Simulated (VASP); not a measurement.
# ErAg (Pm-3m) in VASP: single point with LDA

Aim: the single point of ErAg with LDA.

Everything below comes from runs of VASP 6.6.1. Logs are shortened: lines on timing, memory, paths and dates and some standing lists are left out, and cuts for length are marked.

## Step 1: The cell of the first run

It takes space group Pm-3m (No. 221, cubic). The conventional cell has a = 3.574 Å, b = 3.574 Å, c = 3.574 Å, α = 90.00°, β = 90.00°, γ = 90.00°. Er (site symmetry m-3m) has 8 Ag at 3.10 Å and 6 Er at 3.57 Å within 4.1 Å. Within 4.1 Å of Ag (site symmetry m-3m) lie 8 Er at 3.10 Å and 6 Ag at 3.57 Å.

## Step 2: Single point, LDA, collinear spin, ferromagnetic start

The input, INCAR:

```
PREC = Accurate
ENCUT = 600
EDIFF = 1E-6
ISMEAR = 1
SIGMA = 0.05
LREAL = F
LASPH = T
NELM = 200
ALGO = Normal
ISIF = 2
LWAVE = F
LCHARG = F
ISPIN = 2
MAGMOM = 3 0
LORBIT = 11
LMAXMIX = 6
GGA = CA
NBANDS = 28
GGA_COMPAT = F
```

The input, KPOINTS:

```
Automatic mesh
0
Gamma
  7 7 7
```

The input, POSCAR:

```
ErAg
1.0
    3.5740000000      0.0000000000      0.0000000000
    0.0000000000      3.5740000000      0.0000000000
    0.0000000000      0.0000000000      3.5740000000
Er Ag
1 1
Direct
    0.5000000000      0.5000000000      0.5000000000
    0.0000000000      0.0000000000      0.0000000000
```

Potentials or basis: VASP PAW PBE potentials, release 64 (Er, Ag).

Run with:

```bash
$ cat potpaw_PBE.64/Er/POTCAR potpaw_PBE.64/Ag/POTCAR > POTCAR
$ mpirun -np 1 vasp_std > vasp.out
```

OUTCAR:

```text
PREC = Accurate
   ENCUT = 600
   EDIFF = 1E-6
   ISMEAR = 1
   LREAL = F
   LASPH = T
   NELM = 200
   ISIF = 2
   ISPIN = 2
   LORBIT = 11
   GGA = CA

 ion  position               nearest neighbor table
   1  0.500  0.500  0.500-   2 3.10   2 3.10   2 3.10   2 3.10   2 3.10   2 3.10   2 3.10   2 3.10

   2  0.000  0.000  0.000-   1 3.10   1 3.10   1 3.10   1 3.10   1 3.10   1 3.10   1 3.10   1 3.10

  LATTYP: Found a simple cubic cell.
 ALAT       =     3.5740000000

  Lattice vectors:

 A1 = (   3.5740000000,   0.0000000000,   0.0000000000)
 A2 = (   0.0000000000,   3.5740000000,   0.0000000000)
 A3 = (   0.0000000000,   0.0000000000,   3.5740000000)

Analysis of symmetry for initial positions (statically):
=====================================================================
 Subroutine PRICEL returns:
 Original cell was already a primitive cell.

 Routine SETGRP: Setting up the symmetry group for a
 simple cubic supercell.

 Subroutine GETGRP returns: Found 48 space group operations
 (whereof 48 operations were pure point group operations)
 out of a pool of 48 trial point group operations.

The static configuration has the point symmetry O_h .

Analysis of symmetry for dynamics (positions and initial velocities):
=====================================================================
 Subroutine PRICEL returns:
 Original cell was already a primitive cell.

 Routine SETGRP: Setting up the symmetry group for a
 simple cubic supercell.

 Subroutine GETGRP returns: Found 48 space group operations
 (whereof 48 operations were pure point group operations)
 out of a pool of 48 trial point group operations.

The dynamic configuration has the point symmetry O_h .

Analysis of structural, dynamic, and magnetic symmetry:
=====================================================================
 Subroutine PRICEL returns:
 Original cell was already a primitive cell.

 Routine SETGRP: Setting up the symmetry group for a
 simple cubic supercell.

 Subroutine GETGRP returns: Found 48 space group operations
 (whereof 48 operations were pure point group operations)
 out of a pool of 48 trial point group operations.

The overall configuration has the point symmetry O_h .

 Subroutine INISYM returns: Found 48 space group operations
 (whereof 48 operations are pure point group operations),
 and found     1 'primitive' translations

[... 110 lines left out ...]
  volume/ion in A,a.u.               =      22.83       154.04
  Fermi-wavevector in a.u.,A,eV,Ry     =   1.469236  2.776454 29.370281  2.158655
  Thomas-Fermi vector in A             =   2.584638
   LORBIT       =     11    0 simple, 1 ext, 2 COOP (PROOUT), +10 PAW based schemes
   GGA     = CA    functional components
   LHFCALC =     F    Hartree Fock is set to
   AEXX    =    0.0000 exact exchange contribution
   IVDW    =     0    specifies the selected vdW correction
   LEPSILON=     F    determine dielectric tensor
   LRPA    =     F    only Hartree local field effects (RPA)
 spin polarized calculation
 Methfessel and Paxton  Order N= 1 SIGMA  =   0.05
  energy-cutoff  :      600.00
  volume of cell :       45.65
 maximum number of plane-waves:      1532
 NGX is ok and might be reduce to    30
   NGX = 15   NGY = 15   NGZ = 15

 number of electron      32.9999985 magnetization       2.2564546

 Free energy of the ion-electron system (eV)
  ---------------------------------------------------
  ext. energy  EPLUGINS =         0.00000000
  ---------------------------------------------------
  free energy    TOTEN  =        -9.85514297 eV

  energy without entropy =       -9.85324411  energy(sigma->0) =       -9.85451002

 E-fermi :   4.7717     XC(G=0): -11.5002

 val. band max:        4.7555258677   @ k =   0.2857   0.2857   0.1429
 cond. band min:       4.7730138729   @ k =   0.2857   0.2857   0.1429
 fundamental gap:      0.0174880052
 Fermi energy:         4.7716805306

 spin component 1

 k-point     1 :       0.0000    0.0000    0.0000
  band No.  band energies     occupation
      1     -44.1640      1.00000
      2     -18.3554      1.00000
      3     -18.3554      1.00000
      4     -18.3554      1.00000
      5      -1.8483      1.00000
      6      -0.8538      1.00000
[... 609 lines left out ...]
     27      16.6832      0.00000
     28      16.6860      0.00000
 Fermi energy:         4.7716805306

 spin component 2

 k-point     1 :       0.0000    0.0000    0.0000
  band No.  band energies     occupation
      1     -43.2257      1.00000
      2     -17.6880      1.00000
      3     -17.6880      1.00000
      4     -17.6880      1.00000
      5      -1.8476      1.00000
      6      -0.8730      1.00000
[... 609 lines left out ...]
     27      16.9223      0.00000
     28      16.9226      0.00000

------------------------ aborting loop because EDIFF is reached ----------------------------------------

  FORCE on cell =-STRESS in cart. coord.  units (eV):
  Direction    XX          YY          ZZ          XY          YZ          ZX
  --------------------------------------------------------------------------------------
  -------------------------------------------------------------------------------------
  Total       -0.7830434     -0.7830434     -0.7830434     -0.0000000      0.0000000      0.0000000
  in kB      -27.4810163    -27.4810163    -27.4810163     -0.0000000      0.0000000      0.0000000
  external PRESSURE =     -27.4810163 kB  Pullay stress =       0.0000000 kB

 VOLUME and BASIS-vectors are now :
 -----------------------------------------------------------------------------
  energy-cutoff  :      600.00
  volume of cell :       45.65
      direct lattice vectors                 reciprocal lattice vectors
     3.574000000  0.000000000  0.000000000     0.279798545  0.000000000  0.000000000
     0.000000000  3.574000000  0.000000000     0.000000000  0.279798545  0.000000000
     0.000000000  0.000000000  3.574000000     0.000000000  0.000000000  0.279798545

 POSITION                                       TOTAL-FORCE (eV/Angst)
 -----------------------------------------------------------------------------------
      1.78700      1.78700      1.78700         0.000000      0.000000      0.000000
      0.00000      0.00000      0.00000         0.000000      0.000000      0.000000
 -----------------------------------------------------------------------------------
    total drift:                                0.000000      0.000000      0.000000

  FREE ENERGIE OF THE ION-ELECTRON SYSTEM (eV)
  ---------------------------------------------------
  free  energy   TOTEN  =        -9.8551429693 eV

  energy  without entropy=       -9.8532441142  energy(sigma->0) =       -9.85451002

 total charge

# of ion       s       p       d       f       tot
--------------------------------------------------
    1        2.103   5.763   0.347  11.425  19.638
    2        0.573   0.293   9.058   0.000   9.924
--------------------------------------------------
tot          2.675   6.057   9.405  11.425  29.562

 magnetization (x)

# of ion       s       p       d       f       tot
--------------------------------------------------
    1        0.000  -0.022  -0.000   2.357   2.335
    2       -0.007  -0.019  -0.008   0.000  -0.034
--------------------------------------------------
tot         -0.006  -0.041  -0.009   2.357   2.301
```

OSZICAR:

```text
N       E                     dE             d eps       ncg     rms          rms(c)
DAV:   1     0.228413148180E+03    0.22841E+03   -0.13523E+04  3560   0.753E+03
DAV:   2     0.284347111328E+02   -0.19998E+03   -0.17676E+03  3180   0.653E+02
[... 13 lines left out ...]
DAV:  16    -0.985538353477E+01   -0.23259E-04   -0.49155E-05  4244   0.113E-01    0.559E-01
DAV:  17    -0.985517005934E+01    0.21348E-03   -0.13975E-04  2700   0.433E-01    0.135E-01
DAV:  18    -0.985514571291E+01    0.24346E-04   -0.44487E-05  4220   0.250E-01    0.159E-01
DAV:  19    -0.985514418017E+01    0.15327E-05   -0.51016E-06  3156   0.307E-02    0.105E-01
DAV:  20    -0.985514274761E+01    0.14326E-05   -0.55283E-07  1824   0.266E-02    0.158E-02
DAV:  21    -0.985514296929E+01   -0.22168E-06   -0.42039E-07  1552   0.208E-02
   1 F= -.98551430E+01 E0= -.98545100E+01  d E =-.189886E-02  mag=     2.2567
```

It took 4 min on 1 thread of Intel Xeon 8481C, shared host; peak memory 0.21 GiB.

Results:

* Free energy: -9.8551 eV
* Pressure: -2.7 GPa
* Net moment: 2.26 μB per cell
* Site moments: Er +2.33; Ag -0.03 μB
* Valence electrons inside the program's atomic spheres: Er 19.64; Ag 9.92

Caveat: the magnetic or orbital state may not be the lowest; the PAW data sets were made with another functional, which shifts forces and pressure a little; spin-orbit coupling is left out, which moves the levels of the heavy elements; semilocal functionals describe open f shells poorly, which spoils levels, moments and volumes. The state reached can hang on the start; a lower one may exist.
